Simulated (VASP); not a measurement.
# Li2Pd (P6/mmm) in VASP: further runs, part 2 of 2

VASP 6.6.1.

## Step 3: Single point, PBEsol

This run uses another cell than the first one, of 14.44 Å³/atom, 1.030 times its volume.

The input, INCAR:

```
SYSTEM = Li2Pd
PREC = Accurate ; ENCUT = 520
EDIFF = 1E-7 ; ISMEAR = -1
SIGMA = 0.1 ; LREAL = .False.
LASPH = .True. ; NELM = 80
ALGO = Normal ; ISIF = 2
LWAVE = .False. ; LCHARG = .True.
GGA = PS ; LELF = .True.
LVHAR = .True. ; NBANDS = 15
```

The input, KPOINTS:

```
regular mesh
0
Gamma
  8 8 11
  0 0 0
```

The input, POSCAR:

```
Li2Pd
1.0
    4.2638046990      0.0000000000      0.0000000000
   -2.1319023495      3.6925629288      0.0000000000
    0.0000000000      0.0000000000      2.7509720512
Li Pd
2 1
Direct
    0.3333333333      0.6666666667      0.5000000000
    0.6666666667      0.3333333333      0.5000000000
    0.0000000000      0.0000000000      0.0000000000
```

Potentials or basis: VASP PAW PBE potentials, release 64 (Li_sv, Pd).

Launch:

```sh
$ cat potpaw_PBE.64/Li_sv/POTCAR potpaw_PBE.64/Pd/POTCAR > POTCAR
$ mpirun -np 1 vasp_std > vasp.out
```

OUTCAR:

```text
SYSTEM = Li2Pd
   PREC = Accurate
   ENCUT = 520
   EDIFF = 1E-7
   ISMEAR = -1
   LREAL = .False.
   LASPH = .True.
   NELM = 80
   ISIF = 2
   GGA = PS

 ion  position               nearest neighbor table
   1  0.333  0.667  0.500-   2 2.46   2 2.46   2 2.46   3 2.82   3 2.82   3 2.82   3 2.82   3 2.82
                             3 2.82
   2  0.667  0.333  0.500-   1 2.46   1 2.46   1 2.46   3 2.82   3 2.82   3 2.82   3 2.82   3 2.82
                             3 2.82
   3  0.000  0.000  0.000-   1 2.82   1 2.82   2 2.82   2 2.82   1 2.82   2 2.82   1 2.82   2 2.82
                             2 2.82   2 2.82   1 2.82   1 2.82

  LATTYP: Found a hexagonal cell.
 ALAT       =     4.2638046990
 C/A-ratio  =     0.6451918522

  Lattice vectors:

 A1 = (   4.2638046990,   0.0000000000,   0.0000000000)
 A2 = (  -2.1319023495,   3.6925629288,   0.0000000000)
 A3 = (   0.0000000000,   0.0000000000,   2.7509720512)

Analysis of symmetry for initial positions (statically):
=====================================================================
 Subroutine PRICEL returns:
 Original cell was already a primitive cell.

 Routine SETGRP: Setting up the symmetry group for a
 hexagonal supercell.

 Subroutine GETGRP returns: Found 24 space group operations
 (whereof 24 operations were pure point group operations)
 out of a pool of 24 trial point group operations.

The static configuration has the point symmetry D_6h.

Analysis of symmetry for dynamics (positions and initial velocities):
=====================================================================
 Subroutine PRICEL returns:
 Original cell was already a primitive cell.

 Routine SETGRP: Setting up the symmetry group for a
 hexagonal supercell.

 Subroutine GETGRP returns: Found 24 space group operations
 (whereof 24 operations were pure point group operations)
 out of a pool of 24 trial point group operations.

The dynamic configuration has the point symmetry D_6h.

 Subroutine INISYM returns: Found 24 space group operations
 (whereof 24 operations are pure point group operations),
 and found     1 'primitive' translations

----------------------------------------------------------------------------------------

                                     Primitive cell

  volume of cell :      43.3123

  direct lattice vectors                    reciprocal lattice vectors
     4.263804699  0.000000000  0.000000000     0.234532318  0.135407306  0.000000000
    -2.131902349  3.692562929  0.000000000     0.000000000  0.270814613  0.000000000
     0.000000000  0.000000000  2.750972051     0.000000000  0.000000000  0.363507873

  length of vectors
     4.263804699  4.263804476  2.750972051     0.270814599  0.270814613  0.363507873

  position of ions in fractional coordinates (direct lattice)
     0.333333333  0.666666667  0.500000000
     0.666666667  0.333333333  0.500000000
     0.000000000  0.000000000  0.000000000

  ion indices of the primitive-cell ions
   primitive index   ion index
                 1           1
                 2           2
                 3           3

----------------------------------------------------------------------------------------

 KPOINTS: regular mesh

Automatic generation of k-mesh.
[... 45 lines left out ...]
  0.250000  0.000000  0.181818     12.000000
  0.375000  0.000000  0.181818     12.000000
 [... further k-points ...]
   k-points           NKPTS =     60   k-points in BZ     NKDIM =     60   number of bands    NBANDS=     15
   number of dos      NEDOS =    301   number of ions     NIONS =      3
   total plane-waves  NPLWV =  20480
   dimension x,y,z NGX =    32 NGY =   32 NGZ =   20
   dimension x,y,z NGXF=    64 NGYF=   64 NGZF=   40
   ions per type =               2   1
   NGX,Y,Z   is equivalent  to a cutoff of  12.48, 12.48, 12.09 a.u.
   NGXF,Y,Z  is equivalent  to a cutoff of  24.95, 24.95, 24.17 a.u.
 SYSTEM =  Li2Pd
   PREC   = accura    normal or accurate (medium, high low for compatibility)
   ISTART =      0    job   : 0-new  1-cont  2-samecut
   ICHARG =      2    charge: 1-file 2-atom 10-const
   ISPIN  =      1    spin polarized calculation?
   LNONCOLLINEAR =      F non collinear calculations
   LSORBIT =      F    spin-orbit coupling
   LASPH  =      T    aspherical Exc in radial PAW
   ENCUT  =  520.0 eV  38.22 Ry    6.18 a.u.   7.93  7.93  5.11*2*pi/ulx,y,z
   NELM   =     80;   NELMIN=  2; NELMDL= -5     # of ELM steps
   EDIFF  = 0.1E-06   stopping-criterion for ELM
   LREAL  =      F    real-space projection
   EDIFFG = 0.1E-05   stopping-criterion for IOM
   NSW    =      0    number of steps for IOM
   IBRION =     -1    ionic relax: 0-MD 1-quasi-New 2-CG
   NFREE  =      0    steps in history (QN), initial steepest desc. (CG)
   ISIF   =      2    stress and relaxation
   ISYM   =      2    0-nonsym 1-usesym 2-fastsym
   POTIM  = 0.5000    time-step for ionic-motion
   TEBEG  =    0.0;   TEEND  =   0.0 temperature during run
   PSTRESS=    0.0 pullay stress
   NELECT =      16.0000    total number of electrons
   NUPDOWN=      -1.0000    fix difference up-down
   EMIN   =  10.00;   EMAX   =-10.00  energy-range for DOS
   EFERMI =   0.00;   METHOD = LEGACY
   ISMEAR =    -1;   SIGMA  =   0.10  broadening in eV -4-tet -1-fermi 0-gaus
   EFERMI_NEDOS =   21; number of points for ismear=-14 and -15
   IALGO  =     38    algorithm
   IMIX   =      4    mixing-type and parameters
     AMIX     =   0.40;   BMIX     =  1.00
     AMIX_MAG =   1.60;   BMIX_MAG =  1.00
  volume/ion in A,a.u.               =      14.44        97.43
  Fermi-wavevector in a.u.,A,eV,Ry     =   1.174657  2.219780 18.773575  1.379819
  Thomas-Fermi vector in A             =   2.311050
   LORBIT       =      0    0 simple, 1 ext, 2 COOP (PROOUT), +10 PAW based schemes
   GGA     = PS    functional components
   LHFCALC =     F    Hartree Fock is set to
   AEXX    =    0.0000 exact exchange contribution
   IVDW    =     0    specifies the selected vdW correction
   LEPSILON=     F    determine dielectric tensor
   LRPA    =     F    only Hartree local field effects (RPA)
 non-spin polarized calculation
  energy-cutoff  :      520.00
  volume of cell :       43.31
 maximum number of plane-waves:      1180
 NGX is ok and might be reduce to    32
   NGX = 15   NGY = 15   NGZ = 11

 number of electron      16.0000010 magnetization

 Free energy of the ion-electron system (eV)
  ---------------------------------------------------
  ext. energy  EPLUGINS =         0.00000000
  ---------------------------------------------------
  free energy    TOTEN  =       -10.88028810 eV

  energy without entropy =      -10.86163861  energy(sigma->0) =      -10.87096335

 E-fermi :   4.2001     XC(G=0):  -9.8157

 val. band max:        4.1457866833   @ k =   0.3750   0.1250   0.1818
 cond. band min:       4.2343442905   @ k =   0.5000   0.0000   0.2727
 fundamental gap:      0.0885576071
 Fermi energy:         4.2000925414

 k-point     1 :       0.0000    0.0000    0.0000
  band No.  band energies     occupation
      1     -41.0160      2.00000
      2     -40.9230      2.00000
      3      -0.8653      2.00000
      4       0.6828      2.00000
      5       1.3802      2.00000
      6       1.3802      2.00000
      7       3.1307      1.99995
      8       3.1307      1.99995
      9       8.3155      0.00000
     10       8.3155      0.00000
     11       9.6360      0.00000
     12       9.6360      0.00000
     13      13.0835      0.00000
     14      14.2031      0.00000
[... 401 lines left out ...]
      2     -40.9410      2.00000
      3       0.6605      2.00000
      4       1.3356      2.00000
      5       1.6412      2.00000
      6       2.0394      2.00000
      7       2.2957      2.00000
      8       2.4240      2.00000
      9       4.6395      0.02440
     10       6.6020      0.00000
     11      10.9729      0.00000
     12      13.5211      0.00000
     13      14.2535      0.00000
     14      15.2101      0.00000
     15      18.6915      0.00000

 [... further k-points ...]
[... 5 lines left out ...]
  --------------------------------------------------------------------------------------
  -------------------------------------------------------------------------------------
  Total       -0.6371700     -0.6371699     -1.5550824     -0.0000000      0.0000000      0.0000000
  in kB      -23.5697259    -23.5697226    -57.5244662     -0.0000000      0.0000000      0.0000000
  external PRESSURE =     -34.8879715 kB  Pullay stress =       0.0000000 kB

 VOLUME and BASIS-vectors are now :
 -----------------------------------------------------------------------------
  energy-cutoff  :      520.00
  volume of cell :       43.31
      direct lattice vectors                 reciprocal lattice vectors
     4.263804699  0.000000000  0.000000000     0.234532318  0.135407306  0.000000000
    -2.131902349  3.692562929  0.000000000     0.000000000  0.270814613  0.000000000
     0.000000000  0.000000000  2.750972051     0.000000000  0.000000000  0.363507873

 POSITION                                       TOTAL-FORCE (eV/Angst)
 -----------------------------------------------------------------------------------
     -0.00000      2.46171      1.37549        -0.000000     -0.000000      0.000000
      2.13190      1.23085      1.37549         0.000000      0.000000      0.000000
      0.00000      0.00000      0.00000        -0.000000      0.000000      0.000000
 -----------------------------------------------------------------------------------
    total drift:                                0.000000     -0.000000     -0.000000

  FREE ENERGIE OF THE ION-ELECTRON SYSTEM (eV)
  ---------------------------------------------------
  free  energy   TOTEN  =       -10.8802880992 eV

  energy  without entropy=      -10.8616386057  energy(sigma->0) =      -10.87096335
```

It took 44 s on 1 thread of Intel Xeon Platinum 8259CL at 2.50GHz (Skylake/Cascade Lake), shared host; peak memory 0.17 GiB.

What came out:

```
Free energy            : -10.8803 eV
Band gap on the k mesh : none (metal or under the smearing width)
```

Caveat: the cutoff is under 1.25 times the usual one of these potentials, so pressure, stress and relaxed cells hold a basis-set (Pulay) error; the PAW data sets were made with another functional, which shifts forces and pressure a little.

## Step 4: Single point, PBEsol

This run uses another cell than the first one, of 14.86 Å³/atom, 1.060 times its volume.

The input, INCAR:

```
SYSTEM = Li2Pd
PREC = Accurate
ENCUT = 520
EDIFF = 1E-6
ISMEAR = -1
SIGMA = 0.1
LREAL = .FALSE.
LASPH = .TRUE.
NELM = 100
ALGO = Normal
ISIF = 2
LWAVE = .FALSE.
LCHARG = .FALSE.
GGA = PS
NBANDS = 15
```

The input, KPOINTS:

```
regular mesh
0
G
  8 8 11
  0 0 0
```

The input, POSCAR:

```
Li2Pd
1.0
    4.3048053363      0.0000000000      0.0000000000
   -2.1524026681      3.7280705198      0.0000000000
    0.0000000000      0.0000000000      2.7774253283
Li Pd
2 1
Direct
    0.3333333333      0.6666666667      0.5000000000
    0.6666666667      0.3333333333      0.5000000000
    0.0000000000      0.0000000000      0.0000000000
```

Launch:

```sh
$ cat potpaw_PBE.64/Li_sv/POTCAR potpaw_PBE.64/Pd/POTCAR > POTCAR
$ mpirun -np 1 vasp_std > vasp.out
```

It took 48 s on 1 thread of Intel Xeon Platinum 8259CL at 2.50GHz (Skylake/Cascade Lake), shared host; peak memory 0.18 GiB.

It converged, with:

* Free energy: -10.8496 eV
* Band gap on the k mesh: none (metal or under the smearing width)

Levels at points of the mesh, in eV from the Fermi level:
```tsv
k point	band 5	band 6	band 7	band 8	band 9	band 10	band 11	band 12
(0.00, 0.00, 0.00)	-2.73	-2.73	-1.05	-1.05	4.06	4.06	5.33	5.33
(0.50, 0.00, 0.00)	-2.03	-1.70	-1.64	-1.13	-1.07	0.87	6.63	12.06
```

Caveat: the cutoff is under 1.25 times the usual one of these potentials, so pressure, stress and relaxed cells hold a basis-set (Pulay) error; the PAW data sets were made with another functional, which shifts forces and pressure a little.

## Step 5: Overview

```csv
cell,gap on the mesh (eV)
"P6/mmm, 14.02 Å³/atom",none
"P6/mmm, 14.44 Å³/atom",none
"P6/mmm, 14.86 Å³/atom",none
```

Alike in all rows: task single point; level PBEsol; potentials or basis VASP PAW PBE potentials, release 64 (Li_sv, Pd); no spin polarisation; k mesh 8 × 8 × 11; cutoff (eV) 520; smearing fermi-dirac 0.1 eV.

Every run on the cell as given and a fine mesh finds a metal.

Caveats: the cutoff is under 1.25 times the usual one of these potentials, so pressure, stress and relaxed cells hold a basis-set (Pulay) error; the PAW data sets were made with another functional, which shifts forces and pressure a little.

Total energies depend on the potentials used, so only differences within one code and one set of settings carry meaning.
